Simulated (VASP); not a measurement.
# CaOsO3 (Pm-3m) in VASP: a series of runs

The runs below take CaOsO3 through single point, with PBEsol.

Program: VASP 6.6.1. These are calculated values, not measurements. Logs are shortened: lines on timing, memory, paths and dates and some standing lists are left out, and cuts for length are marked.

### 1 Starting point

It takes space group Pm-3m (No. 221, cubic). Conventional cell: a = 3.952 Å, b = 3.952 Å, c = 3.952 Å, α = 90.00°, β = 90.00°, γ = 90.00°. Ca (site symmetry m-3m) has 12 O at 2.79 Å as nearest neighbours. Os (site symmetry m-3m) has 6 O at 1.98 Å as nearest neighbours. Around O (site symmetry 4/mmm) lie 2 Os at 1.98 Å.

The cell comes from a database or a generator and needn't be the stable form of this composition.

### 2 Single point, PBEsol

Input file INCAR:

```
SYSTEM = CaOsO3
PREC     = Accurate       ! precision mode
ENCUT    = 520            ! plane-wave cutoff, eV
EDIFF    = 1E-6           ! SCF threshold, eV
ISMEAR   = 1              ! smearing method
SIGMA    = 0.1            ! smearing width, eV
LREAL    = .False.        ! projectors in reciprocal space
LASPH    = .True.         ! aspherical terms in the spheres
NELM     = 100            ! most SCF steps
ALGO     = Normal         ! electronic algorithm
ISIF     = 2              ! what is computed and relaxed
LWAVE    = .False.        ! write WAVECAR
LCHARG   = .False.        ! write CHGCAR
GGA      = PS             ! functional
NBANDS   = 26             ! bands
```

Input file KPOINTS:

```
Automatic mesh
0
Gamma
  5 5 5
  0 0 0
```

Input file POSCAR:

```
CaOsO3
1.0
    3.9521630000      0.0000000000      0.0000000000
    0.0000000000      3.9521630000      0.0000000000
    0.0000000000      0.0000000000      3.9521630000
Ca Os O
1 1 3
Direct
    0.0000000000      0.0000000000      0.0000000000
    0.5000000000      0.5000000000      0.5000000000
    0.5000000000      0.5000000000      0.0000000000
    0.5000000000      0.0000000000      0.5000000000
    0.0000000000      0.5000000000      0.5000000000
```

Potentials or basis: VASP PAW PBE potentials, release 64 (Ca_sv, Os, O).

Run with:

```bash
$ cat potpaw_PBE.64/Ca_sv/POTCAR potpaw_PBE.64/Os/POTCAR potpaw_PBE.64/O/POTCAR > POTCAR
$ mpirun -np 1 vasp_std > vasp.out
```

OUTCAR:

```text
SYSTEM = CaOsO3
   PREC = Accurate
   ENCUT = 520
   EDIFF = 1E-6
   ISMEAR = 1
   LREAL = .False.
   LASPH = .True.
   NELM = 100
   ISIF = 2
   GGA = PS

 ion  position               nearest neighbor table
   1  0.000  0.000  0.000-
   2  0.500  0.500  0.500-   3 1.98   4 1.98   5 1.98   3 1.98   4 1.98   5 1.98
   3  0.500  0.500  0.000-   2 1.98   2 1.98
   4  0.500  0.000  0.500-   2 1.98   2 1.98
   5  0.000  0.500  0.500-   2 1.98   2 1.98

  LATTYP: Found a simple cubic cell.
 ALAT       =     3.9521630000

  Lattice vectors:

 A1 = (   3.9521630000,   0.0000000000,   0.0000000000)
 A2 = (   0.0000000000,   3.9521630000,   0.0000000000)
 A3 = (   0.0000000000,   0.0000000000,   3.9521630000)

Analysis of symmetry for initial positions (statically):
=====================================================================
 Subroutine PRICEL returns:
 Original cell was already a primitive cell.

 Routine SETGRP: Setting up the symmetry group for a
 simple cubic supercell.

 Subroutine GETGRP returns: Found 48 space group operations
 (whereof 48 operations were pure point group operations)
 out of a pool of 48 trial point group operations.

The static configuration has the point symmetry O_h .

Analysis of symmetry for dynamics (positions and initial velocities):
=====================================================================
 Subroutine PRICEL returns:
 Original cell was already a primitive cell.

 Routine SETGRP: Setting up the symmetry group for a
 simple cubic supercell.

 Subroutine GETGRP returns: Found 48 space group operations
 (whereof 48 operations were pure point group operations)
 out of a pool of 48 trial point group operations.

The dynamic configuration has the point symmetry O_h .

 Subroutine INISYM returns: Found 48 space group operations
 (whereof 48 operations are pure point group operations),
 and found     1 'primitive' translations

----------------------------------------------------------------------------------------

                                     Primitive cell

  volume of cell :      61.7312

  direct lattice vectors                    reciprocal lattice vectors
     3.952163000  0.000000000  0.000000000     0.253026001  0.000000000  0.000000000
     0.000000000  3.952163000  0.000000000     0.000000000  0.253026001  0.000000000
     0.000000000  0.000000000  3.952163000     0.000000000  0.000000000  0.253026001

  length of vectors
[... 76 lines left out ...]
   NSW    =      0    number of steps for IOM
   IBRION =     -1    ionic relax: 0-MD 1-quasi-New 2-CG
   NFREE  =      0    steps in history (QN), initial steepest desc. (CG)
   ISIF   =      2    stress and relaxation
   ISYM   =      2    0-nonsym 1-usesym 2-fastsym
   POTIM  = 0.5000    time-step for ionic-motion
   TEBEG  =    0.0;   TEEND  =   0.0 temperature during run
   PSTRESS=    0.0 pullay stress
   NELECT =      36.0000    total number of electrons
   NUPDOWN=      -1.0000    fix difference up-down
   EMIN   =  10.00;   EMAX   =-10.00  energy-range for DOS
   EFERMI =   0.00;   METHOD = LEGACY
   ISMEAR =     1;   SIGMA  =   0.10  broadening in eV -4-tet -1-fermi 0-gaus
   EFERMI_NEDOS =   21; number of points for ismear=-14 and -15
   IALGO  =     38    algorithm
   IMIX   =      4    mixing-type and parameters
     AMIX     =   0.40;   BMIX     =  1.00
     AMIX_MAG =   1.60;   BMIX_MAG =  1.00
  volume/ion in A,a.u.               =      12.35        83.32
  Fermi-wavevector in a.u.,A,eV,Ry     =   1.367752  2.584677 25.453053  1.870747
  Thomas-Fermi vector in A             =   2.493777
   LORBIT       =      0    0 simple, 1 ext, 2 COOP (PROOUT), +10 PAW based schemes
   GGA     = PS    functional components
   LHFCALC =     F    Hartree Fock is set to
   AEXX    =    0.0000 exact exchange contribution
   IVDW    =     0    specifies the selected vdW correction
   LEPSILON=     F    determine dielectric tensor
   LRPA    =     F    only Hartree local field effects (RPA)
 non-spin polarized calculation
 Methfessel and Paxton  Order N= 1 SIGMA  =   0.10
  energy-cutoff  :      520.00
  volume of cell :       61.73
 maximum number of plane-waves:      1679
 NGX is ok and might be reduce to    30
   NGX = 15   NGY = 15   NGZ = 15

 number of electron      35.9999985 magnetization

 Free energy of the ion-electron system (eV)
  ---------------------------------------------------
  ext. energy  EPLUGINS =         0.00000000
  ---------------------------------------------------
  free energy    TOTEN  =       -37.90834363 eV

  energy without entropy =      -37.90525680  energy(sigma->0) =      -37.90731468

 E-fermi :   5.8537     XC(G=0): -11.3910

 val. band max:        5.8042386469   @ k =   0.4000   0.2000   0.2000
 cond. band min:       5.8869174576   @ k =   0.4000   0.4000   0.2000
 fundamental gap:      0.0826788108
 Fermi energy:         5.8537356983

 k-point     1 :       0.0000    0.0000    0.0000
  band No.  band energies     occupation
      1     -35.8143      2.00000
      2     -16.8474      2.00000
      3     -16.8474      2.00000
      4     -16.8474      2.00000
      5     -14.7647      2.00000
      6     -13.7053      2.00000
[... 279 lines left out ...]
     25      11.6417      0.00000
     26      12.0181      0.00000

------------------------ aborting loop because EDIFF is reached ----------------------------------------

  FORCE on cell =-STRESS in cart. coord.  units (eV):
  Direction    XX          YY          ZZ          XY          YZ          ZX
  --------------------------------------------------------------------------------------
  -------------------------------------------------------------------------------------
  Total       -2.6376372     -2.6376372     -2.6376372     -0.0000000      0.0000000     -0.0000000
  in kB      -68.4575109    -68.4575109    -68.4575109     -0.0000000      0.0000000     -0.0000000
  external PRESSURE =     -68.4575109 kB  Pullay stress =       0.0000000 kB

 VOLUME and BASIS-vectors are now :
 -----------------------------------------------------------------------------
  energy-cutoff  :      520.00
  volume of cell :       61.73
      direct lattice vectors                 reciprocal lattice vectors
     3.952163000  0.000000000  0.000000000     0.253026001  0.000000000  0.000000000
     0.000000000  3.952163000  0.000000000     0.000000000  0.253026001  0.000000000
     0.000000000  0.000000000  3.952163000     0.000000000  0.000000000  0.253026001

 POSITION                                       TOTAL-FORCE (eV/Angst)
 -----------------------------------------------------------------------------------
      0.00000      0.00000      0.00000         0.000000      0.000000      0.000000
      1.97608      1.97608      1.97608         0.000000      0.000000      0.000000
      1.97608      1.97608      0.00000         0.000000      0.000000      0.000000
      1.97608      0.00000      1.97608         0.000000      0.000000      0.000000
      0.00000      1.97608      1.97608         0.000000      0.000000      0.000000
 -----------------------------------------------------------------------------------
    total drift:                                0.000000      0.000000     -0.000000

  FREE ENERGIE OF THE ION-ELECTRON SYSTEM (eV)
  ---------------------------------------------------
  free  energy   TOTEN  =       -37.9083436281 eV

  energy  without entropy=      -37.9052567969  energy(sigma->0) =      -37.90731468
```

OSZICAR:

```text
N       E                     dE             d eps       ncg     rms          rms(c)
DAV:   1     0.313058311384E+03    0.31306E+03   -0.19240E+04   520   0.139E+03
DAV:   2    -0.174516342082E+02   -0.33051E+03   -0.31729E+03   606   0.397E+02
DAV:   3    -0.425919090027E+02   -0.25140E+02   -0.24519E+02   658   0.104E+02
DAV:   4    -0.435966045976E+02   -0.10047E+01   -0.99722E+00   840   0.183E+01
DAV:   5    -0.436121489695E+02   -0.15544E-01   -0.15483E-01   678   0.198E+00    0.466E+01
DAV:   6    -0.381689239774E+02    0.54432E+01   -0.28516E+01   712   0.363E+01    0.160E+01
DAV:   7    -0.379730928771E+02    0.19583E+00   -0.26805E+00   724   0.126E+01    0.143E+01
DAV:   8    -0.379263946662E+02    0.46698E-01   -0.30659E-01   722   0.469E+00    0.455E+00
DAV:   9    -0.379084775709E+02    0.17917E-01   -0.59413E-02   630   0.161E+00    0.326E-01
DAV:  10    -0.379086907328E+02   -0.21316E-03   -0.10695E-02   776   0.654E-01    0.485E-01
DAV:  11    -0.379083187596E+02    0.37197E-03   -0.15331E-03   670   0.259E-01    0.242E-01
DAV:  12    -0.379083439713E+02   -0.25212E-04   -0.15985E-04   676   0.787E-02    0.432E-02
DAV:  13    -0.379083436281E+02    0.34319E-06   -0.63747E-06   686   0.202E-02
   1 F= -.37908344E+02 E0= -.37907315E+02  d E =-.308683E-02
```

Run time: 21 s. Hardware: 1 thread of AMD EPYC 7R43 (Zen 3), shared host; peak memory 0.14 GiB.

Results:

| Quantity | Value |
| --- | --- |
| Free energy | -37.9083 eV |
| Pressure | -6.8 GPa |
| Band gap on the k mesh | none (metal or under the smearing width) |

Levels at points of the mesh, in eV from the Fermi level:
| k point | band 17 | band 18 | band 19 | band 20 | band 21 | band 22 |
| --- | --- | --- | --- | --- | --- | --- |
| (0.00, 0.00, 0.00) | -2.99 | -2.99 | -2.99 | 0.51 | 0.51 | 1.94 |

Caveat: the PAW data sets were made with another functional, which shifts forces and pressure a little. Spin-orbit coupling is left out, which matters for the levels of Os.

(Continued in part 2 of 2.)
